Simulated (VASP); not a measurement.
# LaCo2As2 (I4/mmm) in VASP: single point with PBEsol

Aim: the single point of LaCo2As2 with PBEsol.

Everything below comes from runs of VASP 6.6.1. Logs are shortened: lines on timing, memory, paths and dates and some standing lists are left out, and cuts for length are marked.

### 1 The cell of the first run

It takes space group I4/mmm (No. 139, tetragonal). The conventional cell has a = 4.044 Å, b = 4.044 Å, c = 10.520 Å, α = 90.00°, β = 90.00°, γ = 90.00°. Within 4.2 Å of La (site symmetry 4/mmm) lie 10 As at 3.21 to 3.81 Å and 8 Co at 3.32 Å and 4 La at 4.04 Å. Within 3.1 Å of Co (site symmetry -4m2) lie 4 As at 2.34 Å and 4 Co at 2.86 Å. Within 3.1 Å of As (site symmetry 4mm) lie 4 Co at 2.34 Å and 1 As at 2.90 Å.

### 2 Single point, PBEsol, collinear spin, ferromagnetic start

Contents of INCAR:

```
SYSTEM = LaCo2As2
PREC = Accurate ; ENCUT = 520
EDIFF = 1E-6 ; ISMEAR = -1
SIGMA = 0.1 ; LREAL = .False.
LASPH = .True. ; NELM = 150
ALGO = Normal ; ISIF = 2
LWAVE = .False. ; LCHARG = .True.
ISPIN = 2 ; MAGMOM = 0 0.8 0.8 0 0
LORBIT = 11 ; LMAXMIX = 6
GGA = PS ; LVHAR = .True.
NBANDS = 32 ; KPAR = 4
```

Contents of KPOINTS:

```
regular mesh
0
Gamma
  14 14 14
  0 0 0
```

Contents of POSCAR:

```
LaCo2As2
1.0
   -2.0222000000      2.0222000000      5.2600000000
    2.0222000000     -2.0222000000      5.2600000000
    2.0222000000      2.0222000000     -5.2600000000
La Co As
1 2 2
Direct
    0.0000000000      0.0000000000      0.0000000000
    0.7500000000      0.2500000000      0.5000000000
    0.2500000000      0.7500000000      0.5000000000
    0.3619900000      0.3619900000      0.0000000000
    0.6380100000      0.6380100000      0.0000000000
```

Potentials or basis: VASP PAW PBE potentials, release 64 (La, Co, As).

Command:

```console
$ cat potpaw_PBE.64/La/POTCAR potpaw_PBE.64/Co/POTCAR potpaw_PBE.64/As/POTCAR > POTCAR
$ mpirun -np 4 vasp_std > vasp.out
```

OUTCAR:

```text
SYSTEM = LaCo2As2
   PREC = Accurate
   ENCUT = 520
   EDIFF = 1E-6
   ISMEAR = -1
   LREAL = .False.
   LASPH = .True.
   NELM = 150
   ISIF = 2
   ISPIN = 2
   LORBIT = 11
   GGA = PS

 ion  position               nearest neighbor table
   1  0.000  0.000  0.000-   5 3.21   5 3.21   5 3.21   4 3.21   5 3.21   4 3.21   4 3.21   4 3.21
                             2 3.32   3 3.32   2 3.32   3 3.32   2 3.32   2 3.32   3 3.32   3 3.32
   2  0.750  0.250  0.500-   4 2.34   5 2.34   4 2.34   5 2.34   3 2.86   3 2.86   3 2.86   3 2.86
                             1 3.32   1 3.32   1 3.32   1 3.32
   3  0.250  0.750  0.500-   4 2.34   5 2.34   4 2.34   5 2.34   2 2.86   2 2.86   2 2.86   2 2.86
                             1 3.32   1 3.32   1 3.32   1 3.32
   4  0.362  0.362  0.000-   2 2.34   3 2.34   3 2.34   2 2.34   5 2.90   1 3.21   1 3.21   1 3.21
                             1 3.21
   5  0.638  0.638  0.000-   3 2.34   2 2.34   2 2.34   3 2.34   4 2.90   1 3.21   1 3.21   1 3.21
                             1 3.21

  LATTYP: Found a body centered tetragonal cell.
 ALAT       =     4.0444000000
 C/A-ratio  =     2.6011274849

  Lattice vectors:

 A1 = (  -2.0222000000,   2.0222000000,   5.2600000000)
 A2 = (   2.0222000000,  -2.0222000000,   5.2600000000)
 A3 = (   2.0222000000,   2.0222000000,  -5.2600000000)

Analysis of symmetry for initial positions (statically):
=====================================================================
 Subroutine PRICEL returns:
 Original cell was already a primitive cell.

 Routine SETGRP: Setting up the symmetry group for a
 body centered tetragonal supercell.

 Subroutine GETGRP returns: Found 16 space group operations
 (whereof 16 operations were pure point group operations)
 out of a pool of 16 trial point group operations.

The static configuration has the point symmetry D_4h.

Analysis of symmetry for dynamics (positions and initial velocities):
=====================================================================
 Subroutine PRICEL returns:
 Original cell was already a primitive cell.

 Routine SETGRP: Setting up the symmetry group for a
 body centered tetragonal supercell.

 Subroutine GETGRP returns: Found 16 space group operations
 (whereof 16 operations were pure point group operations)
 out of a pool of 16 trial point group operations.

The dynamic configuration has the point symmetry D_4h.

Analysis of structural, dynamic, and magnetic symmetry:
=====================================================================
 Subroutine PRICEL returns:
 Original cell was already a primitive cell.

 Routine SETGRP: Setting up the symmetry group for a
 body centered tetragonal supercell.

 Subroutine GETGRP returns: Found 16 space group operations
 (whereof 16 operations were pure point group operations)
 out of a pool of 16 trial point group operations.

The overall configuration has the point symmetry D_4h.

 Subroutine INISYM returns: Found 16 space group operations
 (whereof 16 operations are pure point group operations),
 and found     1 'primitive' translations

----------------------------------------------------------------------------------------

                                     Primitive cell

  volume of cell :      86.0387

  direct lattice vectors                    reciprocal lattice vectors
    -2.022200000  2.022200000  5.260000000     0.000000000  0.247255464  0.095057034
     2.022200000 -2.022200000  5.260000000     0.247255464  0.000000000  0.095057034
     2.022200000  2.022200000 -5.260000000     0.247255464  0.247255464  0.000000000

  length of vectors
     5.987168419  5.987168419  5.987168419     0.264898291  0.264898291  0.349672031

  position of ions in fractional coordinates (direct lattice)
     0.000000000  0.000000000  0.000000000
     0.750000000  0.250000000  0.500000000
     0.250000000  0.750000000  0.500000000
     0.361990000  0.361990000  0.000000000
     0.638010000  0.638010000  0.000000000

  ion indices of the primitive-cell ions
   primitive index   ion index
                 1           1
                 2           2
                 3           3
                 4           4
                 5           5

----------------------------------------------------------------------------------------

 KPOINTS: regular mesh

Automatic generation of k-mesh.
 Grid dimensions read from file:
 generate k-points for:   14   14   14

 Generating k-lattice:

  Cartesian coordinates                     Fractional coordinates (reciprocal lattice)
     0.000000000  0.017661105  0.006789788     0.071428571  0.000000000  0.000000000
     0.017661105  0.000000000  0.006789788     0.000000000  0.071428571  0.000000000
     0.017661105  0.017661105  0.000000000     0.000000000  0.000000000  0.071428571

  Length of vectors
     0.018921306  0.018921306  0.024976574

  Shift w.r.t. Gamma in fractional coordinates (k-lattice)
     0.000000000  0.000000000  0.000000000

 Subroutine IBZKPT returns following result:
 ===========================================

 Found    244 irreducible k-points:

 Following reciprocal coordinates:
            Coordinates               Weight
  0.000000  0.000000  0.000000      1.000000
  0.071429  0.000000 -0.000000      8.000000
  0.142857 -0.000000  0.000000      8.000000
  0.214286  0.000000 -0.000000      8.000000
  0.285714 -0.000000  0.000000      8.000000
  0.357143  0.000000 -0.000000      8.000000
[... 16 lines left out ...]
  0.214286  0.142857 -0.000000     16.000000
  0.285714  0.142857  0.000000     16.000000
 [... further k-points ...]
   k-points           NKPTS =    244   k-points in BZ     NKDIM =    244   number of bands    NBANDS=     32
   number of dos      NEDOS =    301   number of ions     NIONS =      5
   total plane-waves  NPLWV = 110592
   dimension x,y,z NGX =    48 NGY =   48 NGZ =   48
   dimension x,y,z NGXF=    96 NGYF=   96 NGZF=   96
   ions per type =               1   2   2
   NGX,Y,Z   is equivalent  to a cutoff of  13.33, 13.33, 13.33 a.u.
   NGXF,Y,Z  is equivalent  to a cutoff of  26.66, 26.66, 26.66 a.u.
 SYSTEM =  LaCo2As2
   PREC   = accura    normal or accurate (medium, high low for compatibility)
   ISTART =      0    job   : 0-new  1-cont  2-samecut
   ICHARG =      2    charge: 1-file 2-atom 10-const
   ISPIN  =      2    spin polarized calculation?
   LNONCOLLINEAR =      F non collinear calculations
   LSORBIT =      F    spin-orbit coupling
   LASPH  =      T    aspherical Exc in radial PAW
   ENCUT  =  520.0 eV  38.22 Ry    6.18 a.u.  11.13 11.13 11.13*2*pi/ulx,y,z
   NELM   =    150;   NELMIN=  2; NELMDL= -5     # of ELM steps
   EDIFF  = 0.1E-05   stopping-criterion for ELM
   LREAL  =      F    real-space projection
   EDIFFG = 0.1E-04   stopping-criterion for IOM
   NSW    =      0    number of steps for IOM
   IBRION =     -1    ionic relax: 0-MD 1-quasi-New 2-CG
   NFREE  =      0    steps in history (QN), initial steepest desc. (CG)
   ISIF   =      2    stress and relaxation
   ISYM   =      2    0-nonsym 1-usesym 2-fastsym
   POTIM  = 0.5000    time-step for ionic-motion
   TEBEG  =    0.0;   TEEND  =   0.0 temperature during run
   PSTRESS=    0.0 pullay stress
   NELECT =      39.0000    total number of electrons
   NUPDOWN=      -1.0000    fix difference up-down
   EMIN   =  10.00;   EMAX   =-10.00  energy-range for DOS
   EFERMI =   0.00;   METHOD = LEGACY
   ISMEAR =    -1;   SIGMA  =   0.10  broadening in eV -4-tet -1-fermi 0-gaus
   EFERMI_NEDOS =   21; number of points for ismear=-14 and -15
   IALGO  =     38    algorithm
   IMIX   =      4    mixing-type and parameters
     AMIX     =   0.40;   BMIX     =  1.00
     AMIX_MAG =   1.60;   BMIX_MAG =  1.00
  volume/ion in A,a.u.               =      17.21       116.12
  Fermi-wavevector in a.u.,A,eV,Ry     =   1.257569  2.376460 21.517328  1.581479
  Thomas-Fermi vector in A             =   2.391221
   LORBIT       =     11    0 simple, 1 ext, 2 COOP (PROOUT), +10 PAW based schemes
   GGA     = PS    functional components
   LHFCALC =     F    Hartree Fock is set to
   AEXX    =    0.0000 exact exchange contribution
   IVDW    =     0    specifies the selected vdW correction
   LEPSILON=     F    determine dielectric tensor
   LRPA    =     F    only Hartree local field effects (RPA)
 spin polarized calculation
  energy-cutoff  :      520.00
  volume of cell :       86.04
 maximum number of plane-waves:      2342
 NGX is ok and might be reduce to    48
   NGX = 23   NGY = 23   NGZ = 23

 number of electron      39.0000001 magnetization       1.5742197

 Free energy of the ion-electron system (eV)
  ---------------------------------------------------
  ext. energy  EPLUGINS =         0.00000000
  ---------------------------------------------------
  free energy    TOTEN  =       -35.07519902 eV

  energy without entropy =      -34.96444062  energy(sigma->0) =      -35.01981982

 E-fermi :   8.9705     XC(G=0): -11.5620

 val. band max:        8.9675370644   @ k =   0.4286   0.3571   0.0000
 cond. band min:       8.9752111088   @ k =   0.2143   0.0714   0.0714
 fundamental gap:      0.0076740444
 Fermi energy:         8.9704900639

 spin component 1

 k-point     1 :       0.0000    0.0000    0.0000
  band No.  band energies     occupation
      1     -23.4651      1.00000
      2      -7.3689      1.00000
      3      -7.1231      1.00000
      4      -7.1231      1.00000
      5      -4.1316      1.00000
      6      -1.5593      1.00000
[... 23 lines left out ...]
     30      12.1541      0.00000
     31      12.3113      0.00000

 k-point     2 :       0.0714    0.0000   -0.0000
  band No.  band energies     occupation
      1     -23.4635      1.00000
      2      -7.3655      1.00000
      3      -7.1663      1.00000
      4      -7.1195      1.00000
      5      -4.0640      1.00000
      6      -1.5893      1.00000
[... 740 lines left out ...]
 k-point    24 :       0.2857    0.1429    0.0000
  band No.  band energies     occupation
      1     -23.4381      1.00000
      2      -7.5551      1.00000
      3      -7.3144      1.00000
      4      -7.1901      1.00000
      5      -3.1304      1.00000
      6      -2.0329      1.00000
[... 23 lines left out ...]
     30      11.7487      0.00000
     31      12.3659      0.00000

 [... further k-points ...]

 spin component 2

 k-point     1 :       0.0000    0.0000    0.0000
  band No.  band energies     occupation
      1     -23.4560      1.00000
      2      -7.3642      1.00000
      3      -7.1019      1.00000
      4      -7.1019      1.00000
      5      -4.1012      1.00000
      6      -1.5286      1.00000
[... 23 lines left out ...]
     30      12.2691      0.00000
     31      12.3850      0.00000

 k-point     2 :       0.0714    0.0000   -0.0000
  band No.  band energies     occupation
      1     -23.4543      1.00000
      2      -7.3609      1.00000
      3      -7.1447      1.00000
      4      -7.0984      1.00000
      5      -4.0340      1.00000
      6      -1.5588      1.00000
[... 740 lines left out ...]
 k-point    24 :       0.2857    0.1429    0.0000
  band No.  band energies     occupation
      1     -23.4291      1.00000
      2      -7.5316      1.00000
      3      -7.3096      1.00000
      4      -7.1692      1.00000
      5      -3.1021      1.00000
      6      -2.0042      1.00000
[... 23 lines left out ...]
     30      11.8961      0.00000
     31      12.4454      0.00000

 [... further k-points ...]

 [bands above 31 left out]

------------------------ aborting loop because EDIFF is reached ----------------------------------------

  FORCE on cell =-STRESS in cart. coord.  units (eV):
  Direction    XX          YY          ZZ          XY          YZ          ZX
  --------------------------------------------------------------------------------------
  -------------------------------------------------------------------------------------
  Total       -2.2381840     -2.2381840     -2.0173523      0.0000000      0.0000000      0.0000000
  in kB      -41.6785329    -41.6785329    -37.5662974      0.0000000      0.0000000      0.0000000
  external PRESSURE =     -40.3077877 kB  Pullay stress =       0.0000000 kB

 VOLUME and BASIS-vectors are now :
 -----------------------------------------------------------------------------
  energy-cutoff  :      520.00
  volume of cell :       86.04
      direct lattice vectors                 reciprocal lattice vectors
    -2.022200000  2.022200000  5.260000000     0.000000000  0.247255464  0.095057034
     2.022200000 -2.022200000  5.260000000     0.247255464  0.000000000  0.095057034
     2.022200000  2.022200000 -5.260000000     0.247255464  0.247255464  0.000000000

 POSITION                                       TOTAL-FORCE (eV/Angst)
 -----------------------------------------------------------------------------------
      0.00000      0.00000      0.00000         0.000000      0.000000     -0.000000
     -0.00000      2.02220      2.63000         0.000000      0.000000     -0.000000
      2.02220     -0.00000      2.63000         0.000000      0.000000     -0.000000
      0.00000      0.00000      3.80813        -0.000000     -0.000000     -0.256261
      0.00000      0.00000      6.71187        -0.000000     -0.000000      0.256261
 -----------------------------------------------------------------------------------
    total drift:                                0.000000     -0.000000      0.000000

  FREE ENERGIE OF THE ION-ELECTRON SYSTEM (eV)
  ---------------------------------------------------
  free  energy   TOTEN  =       -35.0751990221 eV

  energy  without entropy=      -34.9644406153  energy(sigma->0) =      -35.01981982

 total charge

# of ion       s       p       d       f       tot
--------------------------------------------------
    1        2.023   5.631   0.749   0.154   8.557
    2        0.406   0.479   7.463   0.000   8.348
    3        0.406   0.479   7.463   0.000   8.348
    4        1.204   1.545   0.093   0.000   2.842
    5        1.204   1.545   0.093   0.000   2.842
--------------------------------------------------
tot          5.244   9.681  15.859   0.154  30.938

 magnetization (x)

# of ion       s       p       d       f       tot
--------------------------------------------------
    1       -0.001   0.001   0.022  -0.003   0.019
    2        0.009   0.002   0.743   0.000   0.754
    3        0.009   0.002   0.743   0.000   0.754
    4        0.005   0.011  -0.003   0.000   0.012
    5        0.005   0.011  -0.003   0.000   0.012
--------------------------------------------------
tot          0.026   0.026   1.501  -0.003   1.551
```

Wall time 16 min (4 MPI ranks of Intel Xeon 6975P-C (Granite Rapids), shared host); peak memory 1.3 GiB.

Results:

```
Free energy                                           : -35.0752 eV
Pressure                                              : -4.0 GPa
Largest force                                         : 0.256 eV/Å
Net moment                                            : 1.57 μB per cell
Site moments                                          : La +0.02; Co +0.75; As +0.01 μB
Valence electrons inside the program's atomic spheres : La 8.56; Co 8.35; As 2.84
```

Forces in eV/Å, atoms in the order of the input:
```
La   0.000  0.000  0.000
Co   0.000  0.000  0.000
Co   0.000  0.000  0.000
As   0.000  0.000 -0.256
As   0.000  0.000  0.256
```

Stress tensor (GPa, compression positive):
```
-4.17  0.00  0.00
 0.00 -4.17  0.00
 0.00  0.00 -3.76
```

Levels at points of the mesh, in eV from the Fermi level:
Spin up:
```csv
k point,band 18,band 19,band 20,band 21,band 22,band 23
"(0.00, 0.00, 0.00)",-1.17,-0.94,-0.83,0.94,0.94,1.92
"(0.50, 0.00, 0.00)",-1.46,-0.44,0.33,0.36,0.86,2.12
"(0.50, 0.50, 0.00)",-1.34,-1.04,-0.60,-0.59,-0.32,2.16
"(0.50, 0.50, 0.50)",-0.90,-0.71,0.21,0.28,1.87,1.91
```
Spin down:
| k point | band 16 | band 17 | band 18 | band 19 | band 20 | band 21 | band 22 | band 23 |
| --- | --- | --- | --- | --- | --- | --- | --- | --- |
| (0.00, 0.00, 0.00) | -0.87 | -0.72 | -0.72 | -0.61 | 0.34 | 1.20 | 1.20 | 2.07 |
| (0.50, 0.00, 0.00) | -1.33 | -1.04 | -1.01 | 0.13 | 0.67 | 0.69 | 1.34 | 2.15 |
| (0.50, 0.50, 0.00) | -1.24 | -0.74 | -0.73 | -0.70 | -0.11 | 0.45 | 0.45 | 2.19 |
| (0.50, 0.50, 0.50) | -0.63 | -0.39 | -0.39 | 0.34 | 0.64 | 0.78 | 1.87 | 2.17 |

Caveat: the PAW data sets were made with another functional, which shifts forces and pressure a little; spin-orbit coupling is left out, which moves the levels of the heavy elements.
